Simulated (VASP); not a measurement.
# Hf31InO63 (a cell with a defect) in VASP: single point with PBE

Aim: the single point of Hf31InO63 (a cell with a defect) with PBE.

Program: VASP 6.6.1. These are calculated values, not measurements. Logs are shortened: lines on timing, memory, paths and dates and some standing lists are left out, and cuts for length are marked.

## Step 1: The cell of the first run

The cell holds a defect, 95 atoms: a = 10.323 Å, b = 10.425 Å, c = 10.705 Å, α = 90.00°, β = 99.66°, γ = 90.00°.

## Step 2: Single point, PBE

File INCAR:

```
PREC = Accurate
ENCUT = 520
EDIFF = 1E-6
ISMEAR = -1
SIGMA = 0.01
LREAL = Auto
LASPH = T
NELM = 120
ALGO = Normal
ISIF = 2
LWAVE = F
LCHARG = F
GGA = PE
NELECT = 700.0
NBANDS = 404
GGA_COMPAT = F
```

File KPOINTS:

```
regular mesh
0
Gamma
  1 1 1
```

File POSCAR:

```
Hf31InO63
1.0
   10.3232443400      0.0000000000     -0.0100672100
    0.0000000000     10.4249879500      0.0000000000
   -1.7858212400      0.0000000000     10.5551946600
Hf O In
31 63 1
Direct
    0.1389218320      0.2296656214      0.3534435287
    0.3628705764      0.4815201013      0.3983258057
    0.3626267756      0.2727372676      0.1463545253
    0.1397619919      0.0215049407      0.1044922659
    0.1407919038      0.2292361904      0.8557301179
    0.3641493057      0.4788346456      0.8953480250
    0.3625955054      0.2718151340      0.6469796801
    0.1338348760      0.0267387012      0.6021930989
    0.1372907512      0.7280353736      0.3528159694
    0.3628768059      0.9782446994      0.3942303424
    0.3627079960      0.7701619079      0.1452447945
    0.1378372249      0.5198095153      0.1042799819
    0.1346408345      0.7260177815      0.8556897446
    0.3640642837      0.9768794692      0.8948281263
    0.3405811593      0.7804132843      0.6411351869
    0.1369138107      0.5196852508      0.6042174303
    0.6378727146      0.2270001391      0.3546749463
    0.8637558103      0.4792665384      0.3949806595
    0.8629850972      0.2710290406      0.1466697186
    0.6379446220      0.0221931406      0.1057210668
    0.6386675049      0.2274030509      0.8542929640
    0.8601345840      0.4758378244      0.8959144064
    0.8637640115      0.2695198827      0.6466387305
    0.6371083020      0.0194190598      0.6051506803
    0.6380971236      0.7285272761      0.3554268595
    0.8609193909      0.9789424758      0.3968216725
    0.8649147741      0.7721874470      0.1496140780
    0.6389176458      0.5202249969      0.1046559271
    0.6458129897      0.7369252615      0.8680641308
    0.8658445725      0.9801916764      0.8969062439
    0.8598176890      0.7705878862      0.6438492305
    0.2247234188      0.3731565196      0.4878148404
    0.2769566279      0.1217714897      0.2613770677
    0.2793626883      0.1267383683      0.0111414483
    0.2251018451      0.3786047512      0.2384286527
    0.0350607621      0.1642637001      0.1736491345
    0.4672704143      0.4147419176      0.0745559342
    0.4693708615      0.3408083888      0.3276157589
    0.0313314589      0.0881710265      0.4244195931
    0.2257464629      0.3706938522      0.9896485383
    0.2761687963      0.1203248473      0.7617784595
    0.2749556414      0.1296251589      0.5114200102
    0.2251393947      0.3791532602      0.7398663499
    0.0346464667      0.1659776030      0.6759603143
    0.4570870374      0.4241195747      0.5836570199
    0.4665327648      0.3322225789      0.8284893426
    0.0360712077      0.0847147928      0.9239636789
    0.2196819383      0.8756325902      0.4874792393
    0.2762543099      0.6215584465      0.2619981258
    0.2736476449      0.6266905591      0.0106664379
    0.2253958581      0.8782030053      0.2379674547
    0.0343946543      0.6636599446      0.1748629857
    0.4705347036      0.9072014159      0.0688569318
    0.4684996802      0.8410189119      0.3197981799
    0.0364348303      0.5837747884      0.4233287300
    0.2261405342      0.8702251757      0.9866155012
    0.2769085542      0.6238198303      0.7597893446
    0.2742636094      0.6336171964      0.5128514363
    0.2196157316      0.8810562582      0.7366853272
    0.0325792620      0.6636363935      0.6751480737
    0.4671699684      0.9021533927      0.5725202126
    0.4668666760      0.8256326010      0.8119696065
    0.0299291980      0.5855536228      0.9238828289
    0.7301785033      0.3644599997      0.4856346087
    0.7752886003      0.1221971972      0.2625151054
    0.7753555812      0.1280777043      0.0125653730
    0.7247128344      0.3789411696      0.2376190846
    0.5320897125      0.1627930121      0.1749467341
    0.9654076006      0.4140189302      0.0742630654
    0.9678558892      0.3359887709      0.3243422055
    0.5319499357      0.0862519871      0.4266096397
    0.7240934378      0.3711669408      0.9888991279
    0.7764263864      0.1180230715      0.7617856736
    0.7745490730      0.1248479316      0.5132376270
    0.7308302628      0.3718145643      0.7432761934
    0.5335049040      0.1635814677      0.6736546253
    0.9671844854      0.4139573156      0.5764348156
    0.9690809052      0.3356262384      0.8276192280
    0.5356350492      0.0803173347      0.9224674073
    0.7230418239      0.8708063924      0.4896960427
    0.7750808246      0.6215684215      0.2611749267
    0.7771232247      0.6298421216      0.0140019800
    0.7253744225      0.8798101382      0.2398161742
    0.5323337782      0.6599759828      0.1769153058
    0.9687658250      0.9145535262      0.0768709825
    0.9671205332      0.8356898428      0.3274313748
    0.5266608521      0.6020940233      0.4380586023
    0.7284700159      0.8728265156      0.9933555033
    0.7504609580      0.6250157388      0.7585983454
    0.7831198597      0.6293491787      0.5079667913
    0.7204408078      0.8761031296      0.7402978332
    0.9646914673      0.9147676156      0.5769166515
    0.9627720676      0.8323984569      0.8266534011
    0.5347324614      0.5873808616      0.9183980987
    0.6448427593      0.5065613512      0.5988639803
```

Potentials or basis: VASP PAW PBE potentials, release 64 (Hf_pv, O, In_d).

Run with:

```bash
> cat potpaw_PBE.64/Hf_pv/POTCAR potpaw_PBE.64/O/POTCAR potpaw_PBE.64/In_d/POTCAR > POTCAR
> mpirun -np 1 vasp_gam > vasp.out
```

OUTCAR:

```text
PREC = Accurate
   ENCUT = 520
   EDIFF = 1E-6
   ISMEAR = -1
   LREAL = Auto
   LASPH = T
   NELM = 120
   ISIF = 2
   GGA = PE
   NELECT = 700.0

 ion  position               nearest neighbor table
   1  0.139  0.230  0.353-  70 2.06  39 2.07  36 2.15  32 2.16  33 2.18  35 2.26  42 2.26  19 3.33
                             8 3.41   4 3.44  10 3.47   2 3.48   3 3.49   7 3.60
   2  0.363  0.482  0.398-  38 2.05  87 2.09  45 2.14  49 2.15  32 2.16  58 2.29  35 2.30  95 3.32
                             7 3.44   9 3.45   3 3.47   1 3.48  16 3.49  12 3.61
   3  0.363  0.273  0.146-  37 2.06  68 2.07  35 2.16  34 2.18  38 2.18  40 2.25  33 2.27  17 3.34
                             6 3.44  12 3.45   4 3.47   2 3.47   1 3.49   5 3.57
   4  0.140  0.022  0.104-  36 2.05  85 2.07  47 2.15  51 2.15  34 2.18  33 2.26  56 2.29  30 3.32
                             5 3.43   1 3.44   3 3.47  11 3.47  14 3.52  10 3.57
   5  0.141  0.229  0.856-  47 2.06  78 2.07  40 2.14  44 2.15  41 2.17  43 2.26  34 2.27  23 3.35
                             8 3.43   4 3.43   6 3.46  14 3.48   7 3.49   3 3.57
   6  0.364  0.479  0.895-  46 2.05  94 2.07  37 2.14  57 2.18  40 2.19  43 2.26  50 2.27  28 3.33
                             7 3.42   3 3.44   5 3.46  13 3.48  12 3.52  16 3.60
   7  0.363  0.272  0.647-  45 2.04  76 2.07  46 2.15  42 2.16  43 2.17  41 2.27  32 2.29  21 3.34
                             6 3.42   2 3.44   8 3.46  16 3.46   5 3.49   1 3.60  95 3.90
   8  0.134  0.027  0.602-  44 2.01  92 2.08  39 2.12  42 2.17  59 2.18  48 2.27  41 2.28  26 3.31
                            15 3.32   1 3.41   5 3.43   7 3.46  10 3.55  14 3.64  23 3.85
   9  0.137  0.728  0.353-  55 2.04  86 2.06  52 2.13  49 2.17  48 2.18  58 2.26  51 2.27  27 3.29
                            12 3.43   2 3.45  16 3.46  15 3.47  10 3.48  11 3.50
  10  0.363  0.978  0.394-  54 2.04  71 2.06  33 2.15  61 2.18  48 2.20  51 2.26  42 2.30  24 3.34
                            15 3.39  11 3.44   1 3.47   9 3.48   8 3.55   4 3.57
  11  0.363  0.770  0.145-  53 2.06  84 2.07  54 2.13  50 2.17  51 2.18  49 2.27  56 2.27  25 3.34
                            10 3.44  14 3.44   4 3.47  12 3.47   9 3.50  13 3.59
  12  0.138  0.520  0.104-  52 2.06  69 2.07  35 2.15  50 2.16  63 2.17  40 2.26  49 2.28  22 3.36
                            13 3.42   9 3.43   3 3.45  11 3.47   6 3.52   2 3.61
  13  0.135  0.726  0.856-  63 2.03  93 2.07  60 2.14  56 2.16  57 2.20  50 2.26  59 2.32  31 3.35
                            12 3.42  15 3.43  16 3.45   6 3.48  14 3.51  11 3.59
  14  0.364  0.977  0.895-  79 2.05  53 2.13  41 2.16  56 2.17  62 2.17  34 2.26  59 2.29  20 3.34
                            15 3.38  11 3.44   5 3.48  13 3.51   4 3.52   8 3.64
  15  0.341  0.780  0.641-  59 2.03  61 2.04  58 2.09  62 2.11  48 2.14  57 2.23   8 3.32  14 3.38
                            10 3.39  16 3.42  13 3.43   9 3.47  29 3.67
  16  0.137  0.520  0.604-  77 2.05  60 2.06  55 2.14  43 2.15  58 2.20  32 2.26  57 2.29  18 3.32
                            15 3.42  13 3.45   7 3.46   9 3.46   2 3.49   6 3.60
  17  0.638  0.227  0.355-  71 2.06  38 2.09  64 2.12  68 2.15  65 2.16  74 2.28  67 2.29   3 3.34
                            20 3.41  26 3.44  24 3.45  18 3.49  19 3.51  23 3.60  95 3.91
  18  0.864  0.479  0.395-  70 2.06  55 2.07  81 2.16  77 2.16  64 2.17  90 2.22  67 2.28  16 3.32
                            95 3.41  19 3.43  25 3.47  23 3.47  17 3.49  28 3.58
  19  0.863  0.271  0.147-  69 2.05  36 2.07  70 2.13  66 2.16  67 2.17  65 2.27  72 2.28   1 3.33
                            22 3.43  18 3.43  28 3.46  20 3.46  17 3.51  21 3.60
  20  0.638  0.022  0.106-  68 2.04  53 2.09  79 2.15  83 2.15  66 2.17  65 2.26  88 2.26  14 3.34
[... 410 lines left out ...]
   GGA     = PE    functional components
   LHFCALC =     F    Hartree Fock is set to
   AEXX    =    0.0000 exact exchange contribution
   IVDW    =     0    specifies the selected vdW correction
   LEPSILON=     F    determine dielectric tensor
   LRPA    =     F    only Hartree local field effects (RPA)
 non-spin polarized calculation
  energy-cutoff  :      520.00
  volume of cell :     1135.76
 maximum number of plane-waves:     15281
 NGX is ok and might be reduce to    80
   NGX = 39   NGY = 39   NGZ = 39

 number of electron     700.0000033 magnetization

 Free energy of the ion-electron system (eV)
  ---------------------------------------------------
  ext. energy  EPLUGINS =         0.00000000
  ---------------------------------------------------
  free energy    TOTEN  =      -958.85720402 eV

  energy without entropy =     -958.85720402  energy(sigma->0) =     -958.85720402

 E-fermi :   3.2937     XC(G=0): -11.2248

 val. band max:        2.9637654771   @ k =   0.0000   0.0000   0.0000
 cond. band min:       6.3852528976   @ k =   0.0000   0.0000   0.0000
 fundamental gap:      3.4214874206
 Fermi energy:         3.2937021144

 k-point     1 :       0.0000    0.0000    0.0000
  band No.  band energies     occupation
      1     -26.9055      2.00000
      2     -26.7817      2.00000
      3     -26.7297      2.00000
      4     -26.7138      2.00000
      5     -26.6822      2.00000
      6     -26.6636      2.00000
[... 354 lines left out ...]
    361       7.6377      0.00000
    362       7.7520      0.00000
 [bands above 362 left out]

------------------------ aborting loop because EDIFF is reached ----------------------------------------

  FORCE on cell =-STRESS in cart. coord.  units (eV):
  Direction    XX          YY          ZZ          XY          YZ          ZX
  --------------------------------------------------------------------------------------
  -------------------------------------------------------------------------------------
  Total      -24.6037470    -28.2297609    -26.5890441     -2.9054745     -0.6373916      0.2893839
  in kB      -34.7076718    -39.8227666    -37.5082630     -4.0986543     -0.8991468      0.4082241
  external PRESSURE =     -37.3462338 kB  Pullay stress =       0.0000000 kB

 VOLUME and BASIS-vectors are now :
 -----------------------------------------------------------------------------
  energy-cutoff  :      520.00
  volume of cell :     1135.76
      direct lattice vectors                 reciprocal lattice vectors
    10.323244340  0.000000000 -0.010067210     0.096884757  0.000000000  0.016391821
     0.000000000 10.424987950  0.000000000     0.000000000  0.095923372  0.000000000
    -1.785821240  0.000000000 10.555194660     0.000092406  0.000000000  0.094755715

 POSITION                                       TOTAL-FORCE (eV/Angst)
 -----------------------------------------------------------------------------------
      0.80294      2.39426      3.72927        -0.065416     -0.013084     -0.061588
      3.03466      5.01984      4.20075         0.033906     -0.011010      0.062055
      3.48212      2.84328      1.54115         0.051560      0.014480      0.045483
      1.25619      0.22419      1.10153        -0.066650      0.022529     -0.054954
     -0.07475      2.38978      9.03098        -0.062920     -0.016722     -0.061130
      2.16027      4.99185      9.44691         0.050404     -0.037915      0.065096
[... 87 lines left out ...]
      3.88008      6.12344      9.68849         0.008810      0.002674      0.032784
      5.58741      5.28090      6.31463         0.004182     -0.000497      0.000320
 -----------------------------------------------------------------------------------
    total drift:                               -0.006775      0.031481     -0.022789

  FREE ENERGIE OF THE ION-ELECTRON SYSTEM (eV)
  ---------------------------------------------------
  free  energy   TOTEN  =      -958.8572040181 eV

  energy  without entropy=     -958.8572040181  energy(sigma->0) =     -958.85720402
```

Run time: 21 min. Hardware: 1 thread of Intel Xeon 8259CL, shared host; peak memory 1.1 GiB.

Results:

```
Free energy   : -958.8572 eV
Largest force : 0.199 eV/Å
```

Forces on the atoms (eV/Å):
```
Hf  -0.065 -0.013 -0.062
Hf   0.034 -0.011  0.062
Hf   0.052  0.014  0.045
Hf  -0.067  0.023 -0.055
Hf  -0.063 -0.017 -0.061
Hf   0.050 -0.038  0.065
Hf   0.051  0.028  0.069
Hf  -0.061  0.016 -0.064
Hf  -0.064 -0.025 -0.062
Hf   0.063 -0.010  0.031
Hf   0.064  0.020  0.066
Hf  -0.060  0.014 -0.057
Hf  -0.072 -0.021 -0.049
Hf   0.041  0.015  0.078
Hf  -0.068  0.082  0.011
Hf  -0.065  0.008 -0.067
Hf  -0.040 -0.005 -0.045
Hf   0.057 -0.020  0.067
Hf   0.060  0.023  0.061
Hf  -0.044  0.007 -0.063
Hf  -0.048 -0.011 -0.062
Hf   0.067 -0.072  0.089
Hf   0.053  0.025  0.059
Hf  -0.034  0.031 -0.066
Hf  -0.057  0.009 -0.051
Hf   0.056 -0.012  0.060
Hf   0.059  0.020  0.059
Hf  -0.047 -0.001 -0.034
Hf   0.020 -0.011  0.048
Hf   0.060 -0.012  0.067
Hf   0.069  0.034  0.025
O    0.047 -0.002 -0.008
O   -0.046 -0.004  0.011
O   -0.049  0.004  0.010
O    0.045 -0.002 -0.018
O    0.016  0.004  0.038
O   -0.011  0.011 -0.039
O   -0.020 -0.010 -0.033
O    0.019 -0.010  0.046
O    0.045 -0.007 -0.008
O   -0.045 -0.003  0.017
O   -0.053  0.007  0.015
O    0.050  0.003 -0.011
O    0.013 -0.001  0.027
O   -0.159 -0.098 -0.067
O   -0.011  0.006 -0.044
O    0.008 -0.007  0.042
O    0.062 -0.021  0.022
O   -0.046  0.002  0.017
O   -0.045  0.006  0.007
O    0.048  0.005 -0.009
O    0.013  0.012  0.045
O   -0.028  0.020 -0.034
O   -0.028 -0.020 -0.028
O    0.011  0.001  0.040
O    0.047 -0.007 -0.008
O   -0.047  0.006  0.000
O   -0.047  0.017  0.013
O    0.077 -0.011 -0.025
O    0.012  0.005  0.040
O   -0.039  0.022 -0.028
O   -0.009 -0.008 -0.033
O    0.018 -0.004  0.030
O    0.098 -0.092 -0.085
O   -0.051 -0.004  0.012
O   -0.043  0.006  0.010
O    0.047  0.008 -0.021
O    0.018  0.008  0.037
O   -0.014  0.006 -0.038
O   -0.014 -0.007 -0.040
O    0.011 -0.014  0.036
O    0.048  0.006 -0.014
O   -0.048 -0.006  0.020
O   -0.045 -0.014  0.005
O    0.088 -0.092  0.092
O    0.013 -0.001  0.033
O    0.001  0.006 -0.031
O   -0.010 -0.004 -0.034
O    0.003 -0.001  0.039
O    0.044 -0.006 -0.003
O   -0.042 -0.002  0.009
O   -0.062  0.022 -0.006
O    0.049  0.003 -0.008
O    0.018  0.011  0.029
O   -0.011  0.004 -0.040
O   -0.012 -0.009 -0.050
O   -0.023  0.031 -0.112
O    0.028 -0.013 -0.022
O   -0.008  0.073  0.089
O    0.048  0.068 -0.046
O    0.033 -0.004 -0.006
O   -0.016  0.007 -0.041
O   -0.006  0.001 -0.038
O    0.009  0.003  0.033
In   0.004  0.000  0.000
```

Caveat: the k points lie up to 0.62 Å⁻¹ apart; the cell carries a net charge on a neutralising background, which shifts energy and pressure; the cell is charged against a uniform background, so pressure and absolute levels hang on convention; spin-orbit coupling is left out, which moves the levels of the heavy elements.
